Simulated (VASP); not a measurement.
# AlRh (Pm-3m) in VASP: further runs

The runs below take AlRh through single point, with PBE.

Everything below comes from runs of VASP 6.6.1. Logs are shortened: lines on timing, memory, paths and dates and some standing lists are left out, and cuts for length are marked.

**1. The crystal as given**

The structure is cubic, space group Pm-3m (No. 221). Conventional cell: a = 3.036 Å, b = 3.036 Å, c = 3.036 Å, α = 90.00°, β = 90.00°, γ = 90.00°. Al (site symmetry m-3m) is surrounded by 8 Rh at 2.63 Å. Rh (site symmetry m-3m) has 8 Al at 2.63 Å as nearest neighbours.

The cell comes from a database or a generator and needn't be the stable form of this composition.

**2. Single point, PBE**

INCAR reads:

```
SYSTEM = AlRh
ALGO = Normal
EDIFF = 1E-7
ENCUT = 520
GGA = PE
ISIF = 2
ISMEAR = 0
LASPH = .True.
LCHARG = .True.
LELF = .True.
LREAL = .False.
LVHAR = .True.
LWAVE = .False.
NBANDS = 16
NELM = 100
PREC = Accurate
SIGMA = 0.1
```

KPOINTS reads:

```
k-points
0
Gamma
  8 8 8
  0 0 0
```

POSCAR reads:

```
AlRh
1.0
    3.0357156877      0.0000000000      0.0000000000
    0.0000000000      3.0357156877      0.0000000000
    0.0000000000      0.0000000000      3.0357156877
Al Rh
1 1
Direct
    0.0000000000      0.0000000000      0.0000000000
    0.5000000000      0.5000000000      0.5000000000
```

Potentials or basis: VASP PAW PBE potentials, release 64 (Al, Rh_pv).

Command:

```sh
$ cat potpaw_PBE.64/Al/POTCAR potpaw_PBE.64/Rh_pv/POTCAR > POTCAR
$ mpirun -np 1 vasp_std > vasp.out
```

OUTCAR:

```text
SYSTEM = AlRh
   EDIFF = 1E-7
   ENCUT = 520
   GGA = PE
   ISIF = 2
   ISMEAR = 0
   LASPH = .True.
   LREAL = .False.
   NELM = 100
   PREC = Accurate

 ion  position               nearest neighbor table
   1  0.000  0.000  0.000-   2 2.63   2 2.63   2 2.63   2 2.63   2 2.63   2 2.63   2 2.63   2 2.63

   2  0.500  0.500  0.500-   1 2.63   1 2.63   1 2.63   1 2.63   1 2.63   1 2.63   1 2.63   1 2.63

  LATTYP: Found a simple cubic cell.
 ALAT       =     3.0357156877

  Lattice vectors:

 A1 = (   3.0357156877,   0.0000000000,   0.0000000000)
 A2 = (   0.0000000000,   3.0357156877,   0.0000000000)
 A3 = (   0.0000000000,   0.0000000000,   3.0357156877)

Analysis of symmetry for initial positions (statically):
=====================================================================
 Subroutine PRICEL returns:
 Original cell was already a primitive cell.

 Routine SETGRP: Setting up the symmetry group for a
 simple cubic supercell.

 Subroutine GETGRP returns: Found 48 space group operations
 (whereof 48 operations were pure point group operations)
 out of a pool of 48 trial point group operations.

The static configuration has the point symmetry O_h .

Analysis of symmetry for dynamics (positions and initial velocities):
=====================================================================
 Subroutine PRICEL returns:
 Original cell was already a primitive cell.

 Routine SETGRP: Setting up the symmetry group for a
 simple cubic supercell.

 Subroutine GETGRP returns: Found 48 space group operations
 (whereof 48 operations were pure point group operations)
 out of a pool of 48 trial point group operations.

The dynamic configuration has the point symmetry O_h .

 Subroutine INISYM returns: Found 48 space group operations
 (whereof 48 operations are pure point group operations),
 and found     1 'primitive' translations

----------------------------------------------------------------------------------------

                                     Primitive cell

  volume of cell :      27.9758

  direct lattice vectors                    reciprocal lattice vectors
     3.035715688  0.000000000  0.000000000     0.329411613  0.000000000  0.000000000
     0.000000000  3.035715688  0.000000000     0.000000000  0.329411613  0.000000000
     0.000000000  0.000000000  3.035715688     0.000000000  0.000000000  0.329411613

  length of vectors
     3.035715688  3.035715688  3.035715688     0.329411613  0.329411613  0.329411613

  position of ions in fractional coordinates (direct lattice)
     0.000000000  0.000000000  0.000000000
     0.500000000  0.500000000  0.500000000

  ion indices of the primitive-cell ions
   primitive index   ion index
                 1           1
                 2           2

----------------------------------------------------------------------------------------

 KPOINTS: k-points

Automatic generation of k-mesh.
 Grid dimensions read from file:
 generate k-points for:    8    8    8

 Generating k-lattice:

  Cartesian coordinates                     Fractional coordinates (reciprocal lattice)
     0.041176452  0.000000000  0.000000000     0.125000000  0.000000000  0.000000000
     0.000000000  0.041176452  0.000000000     0.000000000  0.125000000  0.000000000
     0.000000000  0.000000000  0.041176452     0.000000000  0.000000000  0.125000000

  Length of vectors
     0.041176452  0.041176452  0.041176452

  Shift w.r.t. Gamma in fractional coordinates (k-lattice)
     0.000000000  0.000000000  0.000000000

 Subroutine IBZKPT returns following result:
 ===========================================

 Found     35 irreducible k-points:

 Following reciprocal coordinates:
            Coordinates               Weight
  0.000000  0.000000  0.000000      1.000000
  0.125000  0.000000  0.000000      6.000000
  0.250000  0.000000  0.000000      6.000000
  0.375000  0.000000  0.000000      6.000000
  0.500000  0.000000  0.000000      3.000000
  0.125000  0.125000  0.000000     12.000000
[... 16 lines left out ...]
  0.375000  0.375000  0.125000     24.000000
  0.500000  0.375000  0.125000     24.000000
 [... further k-points ...]
   k-points           NKPTS =     35   k-points in BZ     NKDIM =     35   number of bands    NBANDS=     16
   number of dos      NEDOS =    301   number of ions     NIONS =      2
   total plane-waves  NPLWV =  13824
   dimension x,y,z NGX =    24 NGY =   24 NGZ =   24
   dimension x,y,z NGXF=    48 NGYF=   48 NGZF=   48
   ions per type =               1   1
   NGX,Y,Z   is equivalent  to a cutoff of  13.14, 13.14, 13.14 a.u.
   NGXF,Y,Z  is equivalent  to a cutoff of  26.29, 26.29, 26.29 a.u.
 SYSTEM =  AlRh
   PREC   = accura    normal or accurate (medium, high low for compatibility)
   ISTART =      0    job   : 0-new  1-cont  2-samecut
   ICHARG =      2    charge: 1-file 2-atom 10-const
   ISPIN  =      1    spin polarized calculation?
   LNONCOLLINEAR =      F non collinear calculations
   LSORBIT =      F    spin-orbit coupling
   LASPH  =      T    aspherical Exc in radial PAW
   ENCUT  =  520.0 eV  38.22 Ry    6.18 a.u.   5.64  5.64  5.64*2*pi/ulx,y,z
   NELM   =    100;   NELMIN=  2; NELMDL= -5     # of ELM steps
   EDIFF  = 0.1E-06   stopping-criterion for ELM
   LREAL  =      F    real-space projection
   EDIFFG = 0.1E-05   stopping-criterion for IOM
   NSW    =      0    number of steps for IOM
   IBRION =     -1    ionic relax: 0-MD 1-quasi-New 2-CG
   NFREE  =      0    steps in history (QN), initial steepest desc. (CG)
   ISIF   =      2    stress and relaxation
   ISYM   =      2    0-nonsym 1-usesym 2-fastsym
   POTIM  = 0.5000    time-step for ionic-motion
   TEBEG  =    0.0;   TEEND  =   0.0 temperature during run
   PSTRESS=    0.0 pullay stress
   NELECT =      18.0000    total number of electrons
   NUPDOWN=      -1.0000    fix difference up-down
   EMIN   =  10.00;   EMAX   =-10.00  energy-range for DOS
   EFERMI =   0.00;   METHOD = LEGACY
   ISMEAR =     0;   SIGMA  =   0.10  broadening in eV -4-tet -1-fermi 0-gaus
   EFERMI_NEDOS =   21; number of points for ismear=-14 and -15
   IALGO  =     38    algorithm
   IMIX   =      4    mixing-type and parameters
     AMIX     =   0.40;   BMIX     =  1.00
     AMIX_MAG =   1.60;   BMIX_MAG =  1.00
  volume/ion in A,a.u.               =      13.99        94.40
  Fermi-wavevector in a.u.,A,eV,Ry     =   1.413312  2.670772 27.176950  1.997450
  Thomas-Fermi vector in A             =   2.534970
   LORBIT       =      0    0 simple, 1 ext, 2 COOP (PROOUT), +10 PAW based schemes
   GGA     = PE    functional components
   LHFCALC =     F    Hartree Fock is set to
   AEXX    =    0.0000 exact exchange contribution
   IVDW    =     0    specifies the selected vdW correction
   LEPSILON=     F    determine dielectric tensor
   LRPA    =     F    only Hartree local field effects (RPA)
 non-spin polarized calculation
 Gauss-broadening in eV      SIGMA  =   0.10
  energy-cutoff  :      520.00
  volume of cell :       27.98
 maximum number of plane-waves:       770
 NGX is ok and might be reduce to    24
   NGX = 11   NGY = 11   NGZ = 11

 number of electron      17.9999998 magnetization

 Free energy of the ion-electron system (eV)
  ---------------------------------------------------
  ext. energy  EPLUGINS =         0.00000000
  ---------------------------------------------------
  free energy    TOTEN  =       -13.13409583 eV

  energy without entropy =      -13.12817074  energy(sigma->0) =      -13.13113329

 E-fermi :  10.8295     XC(G=0): -12.3315

 val. band max:       10.8060134917   @ k =   0.5000   0.3750   0.1250
 cond. band min:      10.8337823922   @ k =   0.5000   0.3750   0.2500
 fundamental gap:      0.0277689005
 Fermi energy:        10.8294957838

 k-point     1 :       0.0000    0.0000    0.0000
  band No.  band energies     occupation
      1     -35.7883      2.00000
      2     -35.7883      2.00000
      3     -35.7883      2.00000
      4       0.3766      2.00000
      5       6.2341      2.00000
      6       6.2341      2.00000
[... 8 lines left out ...]
     15      23.6765      0.00000
     16      29.7975      0.00000

 k-point     2 :       0.1250    0.0000    0.0000
  band No.  band energies     occupation
      1     -35.8057      2.00000
      2     -35.7869      2.00000
      3     -35.7869      2.00000
      4       0.6574      2.00000
      5       6.3099      2.00000
      6       6.3185      2.00000
[... 8 lines left out ...]
     15      24.7013      0.00000
     16      28.1340      0.00000

 k-point     3 :       0.2500    0.0000    0.0000
  band No.  band energies     occupation
      1     -35.8476      2.00000
      2     -35.7834      2.00000
      3     -35.7834      2.00000
      4       1.4686      2.00000
      5       6.3081      2.00000
      6       6.5337      2.00000
[... 8 lines left out ...]
     15      25.6788      0.00000
     16      25.6788      0.00000

 k-point     4 :       0.3750    0.0000    0.0000
  band No.  band energies     occupation
      1     -35.8892      2.00000
      2     -35.7800      2.00000
      3     -35.7800      2.00000
      4       2.7172      2.00000
      5       5.6340      2.00000
      6       6.7677      2.00000
[... 8 lines left out ...]
     15      23.3195      0.00000
     16      23.3195      0.00000
[... 324 lines left out ...]
 k-point    22 :       0.5000    0.2500    0.1250
  band No.  band energies     occupation
      1     -35.8976      2.00000
      2     -35.8342      2.00000
      3     -35.7902      2.00000
      4       4.2851      2.00000
      5       5.4749      2.00000
      6       7.0535      2.00000
[... 8 lines left out ...]
     15      23.3607      0.00000
     16      25.4694      0.00000

 k-point    23 :       0.3750    0.3750    0.1250
  band No.  band energies     occupation
      1     -35.8768      2.00000
      2     -35.8758      2.00000
      3     -35.7881      2.00000
      4       4.0499      2.00000
      5       6.1929      2.00000
      6       7.1173      2.00000
[... 8 lines left out ...]
     15      23.0532      0.00000
     16      24.8423      0.00000

 k-point    24 :       0.5000    0.3750    0.1250
  band No.  band energies     occupation
      1     -35.8929      2.00000
      2     -35.8744      2.00000
      3     -35.7866      2.00000
      4       4.2056      2.00000
      5       6.3605      2.00000
      6       7.0180      2.00000
[... 8 lines left out ...]
     15      22.7588      0.00000
     16      26.0510      0.00000

 [... further k-points ...]

------------------------ aborting loop because EDIFF is reached ----------------------------------------

  FORCE on cell =-STRESS in cart. coord.  units (eV):
  Direction    XX          YY          ZZ          XY          YZ          ZX
  --------------------------------------------------------------------------------------
  -------------------------------------------------------------------------------------
  Total       -1.0467122     -1.0467122     -1.0467122     -0.0000000      0.0000000     -0.0000000
  in kB      -59.9452233    -59.9452233    -59.9452233     -0.0000000      0.0000000     -0.0000000
  external PRESSURE =     -59.9452233 kB  Pullay stress =       0.0000000 kB

 VOLUME and BASIS-vectors are now :
 -----------------------------------------------------------------------------
  energy-cutoff  :      520.00
  volume of cell :       27.98
      direct lattice vectors                 reciprocal lattice vectors
     3.035715688  0.000000000  0.000000000     0.329411613  0.000000000  0.000000000
     0.000000000  3.035715688  0.000000000     0.000000000  0.329411613  0.000000000
     0.000000000  0.000000000  3.035715688     0.000000000  0.000000000  0.329411613

 POSITION                                       TOTAL-FORCE (eV/Angst)
 -----------------------------------------------------------------------------------
      0.00000      0.00000      0.00000         0.000000      0.000000      0.000000
      1.51786      1.51786      1.51786         0.000000      0.000000      0.000000
 -----------------------------------------------------------------------------------
    total drift:                                0.000000     -0.000000     -0.000000

  FREE ENERGIE OF THE ION-ELECTRON SYSTEM (eV)
  ---------------------------------------------------
  free  energy   TOTEN  =       -13.1340958347 eV

  energy  without entropy=      -13.1281707408  energy(sigma->0) =      -13.13113329
```

Wall time 12 s (1 thread of Intel Xeon Platinum 8259CL at 2.50GHz (Skylake/Cascade Lake), shared host); peak memory 0.14 GiB.

What came out:

- Free energy: -13.1341 eV
- Pressure: -6.0 GPa
- Band gap on the k mesh: none (metal or under the smearing width)

Levels at points of the mesh, in eV from the Fermi level:
```tsv
k point	band 7	band 8	band 9	band 10	band 11	band 12
(0.00, 0.00, 0.00)	-1.63	-1.63	-1.63	4.82	4.82	4.82
(0.50, 0.00, 0.00)	-3.02	-3.02	-1.44	0.20	6.70	9.73
(0.50, 0.50, 0.00)	-2.67	-2.43	-2.43	-0.55	3.23	3.90
(0.50, 0.50, 0.50)	-0.48	-0.48	1.41	2.82	2.82	2.82
```

(Part 1 of 3 ends here.)
